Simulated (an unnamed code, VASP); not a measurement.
# TaS2 in two plane-wave programs, part 2 of 2

One calculation is typed for both programs; each brings its own data sets and cutoff. How far apart do they land? The cell is taken from a series of VASP runs on this material, whose earlier steps may have relaxed, scaled or displaced it; both programs get it as it stands.

VASP 6.6.1 and the unnamed code.

So far. Step 2 (unnamed code: single point, PBEsol): The run ends at a pressure of -0.19 GPa, with forces up to 0.038 eV/Å.

## (6) VASP: band structure, PBEsol, spin-orbit coupling

Level of this step: PBEsol, spin-orbit coupling; plane waves and PAW (Ta_pv, S) (VASP).

With cell and atoms fixed, the geometry can't cause a difference; cores, projectors, grids and the points listed under the comparison can.

Contents of INCAR:

```
SYSTEM = TaS2
PREC = Accurate
ENCUT = 400
EDIFF = 1E-06
NELM = 100
ISMEAR = 0
SIGMA = 0.05
LREAL = .FALSE.
ALGO = Normal
GGA = PS
LNONCOLLINEAR = .TRUE.
MAGMOM = 0 0 0 0 0 0 0 0 0 0 0 0 0 0 0 0 0 0
NBANDS = 58
GGA_COMPAT = .FALSE.
LASPH = .TRUE.
LSORBIT = .TRUE.
LMAXMIX = 4
LORBIT = 11
LWAVE = .FALSE.
LCHARG = .FALSE.
KPAR = 4
```

Contents of POSCAR:

```
TaS2
1.0
    3.2957885858      0.0000000000      0.0000000000
   -1.6478942929      2.8542366408      0.0000000000
    0.0000000000      0.0000000000     12.2546584145
Ta S
2 4
Direct
    0.0000000000      0.0000000000      0.2500000000
    0.0000000000      0.0000000000      0.7500000000
    0.3333333333      0.6666666667      0.1228084195
    0.6666666667      0.3333333333      0.6228084195
    0.3333333333      0.6666666667      0.3771915805
    0.6666666667      0.3333333333      0.8771915805
```

Contents of KPOINTS:

```
Automatic mesh
0
Gamma
6 6 2
0 0 0
```

Contents of KPOINTS_OPT:

```
Line mode
16
Line-mode
Reciprocal
  0.00000000   0.00000000   0.00000000 GAMMA
  0.50000000   0.00000000   0.00000000 M

  0.50000000   0.00000000   0.00000000 M
  0.33333333   0.33333333   0.00000000 K

  0.33333333   0.33333333   0.00000000 K
  0.00000000   0.00000000   0.00000000 GAMMA

  0.00000000   0.00000000   0.00000000 GAMMA
  0.00000000   0.00000000   0.50000000 A

  0.00000000   0.00000000   0.50000000 A
  0.50000000   0.00000000   0.50000000 L

  0.50000000   0.00000000   0.50000000 L
  0.33333333   0.33333333   0.50000000 H

  0.33333333   0.33333333   0.50000000 H
  0.00000000   0.00000000   0.50000000 A

  0.50000000   0.00000000   0.50000000 L
  0.50000000   0.00000000   0.00000000 M

  0.33333333   0.33333333   0.00000000 K
  0.33333333   0.33333333   0.50000000 H
```

PAW data sets: Ta_pv and S (PBE family, release 64).

Command:

```
mpirun -np 4 vasp_ncl
```

Numbers of over 12 decimals in the logs are rounded to 6 here.

Log:

```text
[banner, memory and clock lines left out]
running    4 mpi-ranks, on    1 nodes
[...]
[... a notice as in an earlier step ...]

 LDA part: xc-table for (Slater+PW92), standard interpolation
 POSCAR, INCAR and KPOINTS ok, starting setup
[...]
entering main loop
       N       E                     dE             d eps       ncg     rms          rms(c)
DAV:   1     0.329896313938E+03    0.32990E+03   -0.20365E+04  1752   0.122E+03
DAV:   2    -0.292564609615E+02   -0.35915E+03   -0.34885E+03  1972   0.333E+02
DAV:   3    -0.527771273734E+02   -0.23521E+02   -0.23171E+02  1964   0.797E+01
DAV:   4    -0.534515233795E+02   -0.67440E+00   -0.67053E+00  2024   0.139E+01
[...]
DAV:  12    -0.506698240677E+02   -0.46936E-05   -0.33655E-04  2068   0.990E-02    0.374E-02
DAV:  13    -0.506698389465E+02   -0.14879E-04   -0.67310E-05  2024   0.504E-02    0.195E-02
DAV:  14    -0.506698381259E+02    0.82060E-06   -0.46227E-06  1932   0.152E-02
   1 F= -.50669838E+02 E0= -.50665667E+02  d E =-.834130E-02  mag=     0.0000    -0.0000    -0.0000
 Start KPOINTS_OPT (optional k-point list driver)
k-point batch [1-14\144]
       N       E                     dE             ncg
DAV:   1     0.449286050938E+03   -0.71191E+04     1744
DAV:   2    -0.481446875486E+04   -0.52638E+04     1940
DAV:   3    -0.519315182405E+04   -0.37868E+03     2024
DAV:   4    -0.520647127821E+04   -0.13319E+02     2040
[...]
DAV:   8    -0.520700112479E+04   -0.22234E-04     1976
DAV:   9    -0.520700112606E+04   -0.12667E-05     1504
DAV:  10    -0.520700112617E+04   -0.10440E-06     1288
[...]
k-point batch [141-144\144]
       N       E                     dE             ncg
DAV:   1     0.159725516403E+05   -0.65735E+04      512
DAV:   2     0.146400102289E+05   -0.13325E+04      568
DAV:   3     0.145644806026E+05   -0.75530E+02      568
DAV:   4     0.145625973586E+05   -0.18832E+01      576
DAV:   5     0.145625530445E+05   -0.44314E-01      568
DAV:   6     0.145625512767E+05   -0.17678E-02      584
DAV:   7     0.145625511986E+05   -0.78097E-04      592
DAV:   8     0.145625511968E+05   -0.17449E-05      544
DAV:   9     0.145625511968E+05   -0.73722E-07      336
```

From OUTCAR (step 6):

```text
  Total        0.0026734      0.0026734      0.1843236      0.0000000      0.0000000      0.0000000
  in kB        0.0371561      0.0371561      2.5617748      0.0000000      0.0000000      0.0000000
  external PRESSURE =       0.8786957 kB  Pullay stress =       0.0000000 kB

 POSITION                                       TOTAL-FORCE (eV/Angst)
 -----------------------------------------------------------------------------------
      0.00000      0.00000      3.06366        -0.000000     -0.000000      0.000000
      0.00000      0.00000      9.19099        -0.000000     -0.000000      0.000000
     -0.00000      1.90282      1.50498        -0.000000     -0.000000     -0.054419
      1.64789      0.95141      7.63230         0.000000     -0.000000     -0.054419
     -0.00000      1.90282      4.62235        -0.000000      0.000000      0.054419
      1.64789      0.95141     10.74968         0.000000     -0.000000      0.054419
 -----------------------------------------------------------------------------------
    total drift:                               -0.000000      0.000000      0.000000

  FREE ENERGIE OF THE ION-ELECTRON SYSTEM (eV)
  ---------------------------------------------------
  free  energy   TOTEN  =       -50.6698381259 eV

  energy  without entropy=      -50.6614968215  energy(sigma->0) =      -50.66566747

 magnetization (x)
# of ion       s       p       d       tot
------------------------------------------
    1        0.000   0.000  -0.000  -0.000
    2        0.000   0.000   0.000   0.000
    3       -0.000   0.000   0.000   0.000
    4        0.000  -0.000   0.000  -0.000
    5        0.000  -0.000   0.000  -0.000
    6       -0.000   0.000   0.000   0.000
--------------------------------------------------
tot         -0.000   0.000  -0.000  -0.000

 magnetization (y)
# of ion       s       p       d       tot
------------------------------------------
    1        0.000  -0.000   0.000   0.000
    2       -0.000   0.000  -0.000  -0.000
    3        0.000   0.000   0.000   0.000
    4       -0.000  -0.000   0.000  -0.000
    5       -0.000   0.000   0.000   0.000
    6        0.000   0.000   0.000   0.000
--------------------------------------------------
tot         -0.000   0.000  -0.000   0.000

 magnetization (z)
# of ion       s       p       d       tot
------------------------------------------
    1        0.000   0.000   0.000   0.000
    2        0.000   0.000   0.000   0.000
    3        0.000   0.000   0.000   0.000
    4        0.000   0.000   0.000   0.000
    5        0.000   0.000   0.000   0.000
    6        0.000   0.000   0.000   0.000
--------------------------------------------------
tot          0.000   0.000   0.000   0.000

[... 1 part as in an earlier step ...]

[... 2 further parts left out ...]
[key lines of the parts left out:]
E-fermi :   4.6015
```

The k-mesh is coarse for a metal.

The run ends at a pressure of 0.09 GPa, with forces up to 0.054 eV/Å.

## (7) the unnamed code: band structure, PBEsol, spin-orbit coupling

The same cell, functional, mesh and smearing now go to the unnamed code, which takes its cutoff from its data sets.

The cell is taken from a series of VASP runs on this material, whose earlier steps may have relaxed, scaled or displaced it; both programs get it as it stands.

Contents of input.yaml:

```yaml
crystal:
  lattice:
    - [3.2957885858, 0.0, 0.0]
    - [-1.6478942929, 2.8542366408, 0.0]
    - [0.0, 0.0, 12.2546584145]
  atoms:
    - { symbol: Ta, position: [0.0, 0.0, 0.25] }
    - { symbol: Ta, position: [0.0, 0.0, 0.75] }
    - { symbol: S, position: [0.3333333333, 0.6666666667, 0.1228084195] }
    - { symbol: S, position: [0.6666666667, 0.3333333333, 0.6228084195] }
    - { symbol: S, position: [0.3333333333, 0.6666666667, 0.3771915805] }
    - { symbol: S, position: [0.6666666667, 0.3333333333, 0.8771915805] }
hamiltonian:
  xc: pbesol
  pseudopotentials: { kind: paw_fr }
magnetization:
  noncollinear: true
  spin_orbit: true
kpoints:
  mp_grid: { grid: [6, 6, 2] }
  band_path:
    path:
      - [0.0, 0.0, 0.0]
      - [0.13333, 0.0, 0.0]
      - [0.3, 0.0, 0.0]
      - [0.46667, 0.0, 0.0]
      - [0.46667, 0.06667, 0.0]
      - [0.41111, 0.17778, 0.0]
      - [0.35556, 0.28889, 0.0]
      - [0.28889, 0.28889, 0.0]
      - [0.17778, 0.17778, 0.0]
      - [0.06667, 0.06667, 0.0]
      - [0.0, 0.0, 0.03333]
      - [0.0, 0.0, 0.2]
      - [0.0, 0.0, 0.36667]
      - [0.0, 0.0, 0.5]
      - [0.16667, 0.0, 0.5]
      - [0.3, 0.0, 0.5]
      - [0.46667, 0.0, 0.5]
      - [0.46667, 0.06667, 0.5]
      - [0.41111, 0.17778, 0.5]
      - [0.35556, 0.28889, 0.5]
      - [0.28889, 0.28889, 0.5]
      - [0.17778, 0.17778, 0.5]
      - [0.06667, 0.06667, 0.5]
      - [0.5, 0.0, 0.46667]
      - [0.5, 0.0, 0.3]
      - [0.5, 0.0, 0.13333]
      - [0.33333, 0.33333, 0.0]
      - [0.33333, 0.33333, 0.16667]
      - [0.33333, 0.33333, 0.33333]
      - [0.33333, 0.33333, 0.5]
    npoints: 1
scf:
  occupations: { method: gaussian, width: 0.05 }
  n_extra_bands: 18
output:
  forces: true
  stress: true
  eigenvalues: true
```

Command:

```
dft run input.yaml --threads 4 --pin off --max-ram 9216MiB --backend cpu --events-out ev --progress --plain --runs-dir out
```

Log:

```text
[...]
non-collinear run that drives no moment, with spin-orbit: no starting moment large enough to seed its density (crystal.atoms[].spin), no starting occupations that ask for one, no magnetisation constraint and no magnetic field, so the semilocal B_xc is pinned to zero
Crystal: 6 atoms, lattice volume = 115.279 Å³
[...]
k-point 1: bands = [... 46 lower, 8.4056, 8.4056, 10.9208, 10.9208, 10.9208, 10.9208, 12.8273, 12.8273, ... 14 higher]
  k-point 2: bands = [... 46 lower, 9.2103, 9.2103, 9.9263, 9.9263, 10.3406, 10.3406, 12.3159, 12.3159, ... 14 higher]
  k-point 13: bands = [... 46 lower, 7.7821, 7.7821, 10.1668, 10.1668, 10.5017, 10.5017, 12.0432, 12.0432, ... 14 higher]
[key lines of the parts left out:]
SCF converged after 9 iterations
Magnetization: |M| = 0.0000 μB,  M = (+0.0000, +0.0000, +0.0000) μB
Free energy (F): -23203.538851 eV
Fermi energy:    9.569679 eV
P = ⅓ Tr σ = -0.2065 GPa (-2.065 kbar)
```

Elapsed: 9.7 s, on 4 threads of Intel Xeon Platinum 8559C (Emerald Rapids), shared host; peak memory 0.95 GiB.

## (8) Comparison

What differs besides the data sets and the points named for the pairs above, as far as they apply: spin-orbit coupling enters by fully relativistic files in the unnamed code and inside the spheres in VASP; the data sets hold 50 valence electrons in the unnamed code (fully relativistic PAW (standard-fr) files) and 46 in VASP. Total energies have different zeros and are not compared.

Both answers:

```csv
quantity,unnamed code,VASP,difference
pressure (GPa),-0.21,0.09,-0.29
```

Forces (eV/Å; atoms numbered as in POSCAR):

```csv
atom,"unnamed code x, y, z","VASP x, y, z"
Ta1,"0.000, 0.000, 0.000","0.000, 0.000, 0.000"
Ta2,"0.000, 0.000, 0.000","0.000, 0.000, 0.000"
S3,"0.000, 0.000, -0.009","0.000, 0.000, -0.054"
S4,"0.000, 0.000, -0.009","0.000, 0.000, -0.054"
S5,"0.000, 0.000, 0.009","0.000, 0.000, 0.054"
S6,"0.000, 0.000, 0.009","0.000, 0.000, 0.054"
```

The forces differ by 22 meV/Å r.m.s., where the r.m.s. force is 0.004 eV/Å in the unnamed code and 0.026 eV/Å in VASP: the cell lies near the minimum of the unnamed code, so a percentage would say little (all taken over all components). Levels from 3 eV below to 2 eV above the Fermi level differ by 14 meV r.m.s. and 34 meV at most; each VASP level is matched to the nearest of the unnamed code, which flatters the figure a little.

## (9) Other set-ups

Further runs change the set-up of one program: the unnamed code's method, potentials or start, or VASP's data sets, cutoff or form of LDA. The table gives the unnamed code less VASP for each quantity, since a change that brings one quantity closer may part another.

```csv
run,r.m.s. force difference (meV/Å),pressure (GPa)
as above,22,-0.29
cores kept as stored,20,-0.27
The unnamed code's larger PAW set (cutoff 640 eV),22,-0.28
norm-conserving potentials (cutoff 789 eV),21,-0.23
```

Wall times of the further runs, in the table's order: the unnamed code 8.9 s, the unnamed code 37 s and the unnamed code 26 s, on 4 threads of Intel Xeon Platinum 8559C (Emerald Rapids), shared host.

## (10) Summary of results

| Quantity | Value |
| --- | --- |
| difference in pressure (single point, PBEsol) | -0.11 GPa |
| r.m.s. force difference (single point, PBEsol) | 10 meV/Å |
| r.m.s. force difference (band structure, PBEsol, spin-orbit coupling) | 22 meV/Å |

The r.m.s. force difference is 22 meV/Å (band structure, PBEsol, spin-orbit coupling), beyond the 12 meV/Å picked in this series as the mark of a large difference. For single point, PBEsol, no further run moves any of the tabulated differences by more than a quarter of its size. For band structure, PBEsol, spin-orbit coupling, no further run moves any of the tabulated differences by more than a quarter of its size. How closely two codes agree says nothing of how well the functional describes the real material.

[Lines on the potential files, build, host, timing and source positions are cut from VASP's logs without a mark.]

[Logs are printed without paths, hosts, clocks, repeated set-up lines and the standing remarks that a program may print on its own settings, such as how far it seeks lower states.]

[Hosts, paths, dates, database ids (printed as entryN), source tags and the programs' standing remarks are cut or masked in the printed files.]
